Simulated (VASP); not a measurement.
ScSi2 in VASP: convergence with ENAUG

Input of the first run (ENAUG 300); the others differ in this setting and in those tied to it:

Contents of INCAR:

```
PREC = Medium
ENCUT = 520
EDIFF = 1E-6
ISMEAR = 0
SIGMA = 0.02
LREAL = False
LASPH = True
NELM = 60
ALGO = Fast
ISIF = 2
LWAVE = False
LCHARG = False
GGA = PE
NBANDS = 16
ENAUG = 300
```

File KPOINTS:

```
regular mesh
0
Gamma
  6 6 5
```

POSCAR

```
ScSi2
1.0
    3.6600000000      0.0000000000      0.0000000000
   -1.8300000000      3.1696529779      0.0000000000
    0.0000000000      0.0000000000      3.8700000000
Sc Si
1 2
Direct
    0.0052420000      0.0076080000     -0.0032550000
    0.6717190000      0.3306460000      0.5001450000
    0.3353530000      0.6679840000      0.4928160000
```

Potentials or basis: VASP PAW PBE potentials, release 64 (Sc_sv, Si).

Command:

```sh
$ cat potpaw_PBE.64/Sc_sv/POTCAR potpaw_PBE.64/Si/POTCAR > POTCAR
$ mpirun -np 1 vasp_std > vasp.out
```

The cell isn't the ideal one: atoms moved at random, drawn with an rms of 0.02 Å.

Hardware: 1 thread of Intel(R) Xeon(R) 6975P-C (Granite Rapids), on a shared host.

```
ENAUG  energy less the tightest run, at zero smearing (meV/atom)  SCF cycles  CPU time (s)  peak memory (GiB)
  300                                                       0.10          21            33               0.15
  400                                                      -0.02          20            33               0.14
  500                                                       0.01          21            27               0.15
  700                                                       0.00          21            28               0.15
  900                                                       0.00          21            30               0.15
 1200                                                       0.00          21            27               0.16
 1600                                                       0.00          21            30               0.18
```

Against the tightest run, the energy stays within 1 meV/atom from 300 on. The tightest run that finished is the yardstick and may itself not be fully converged.
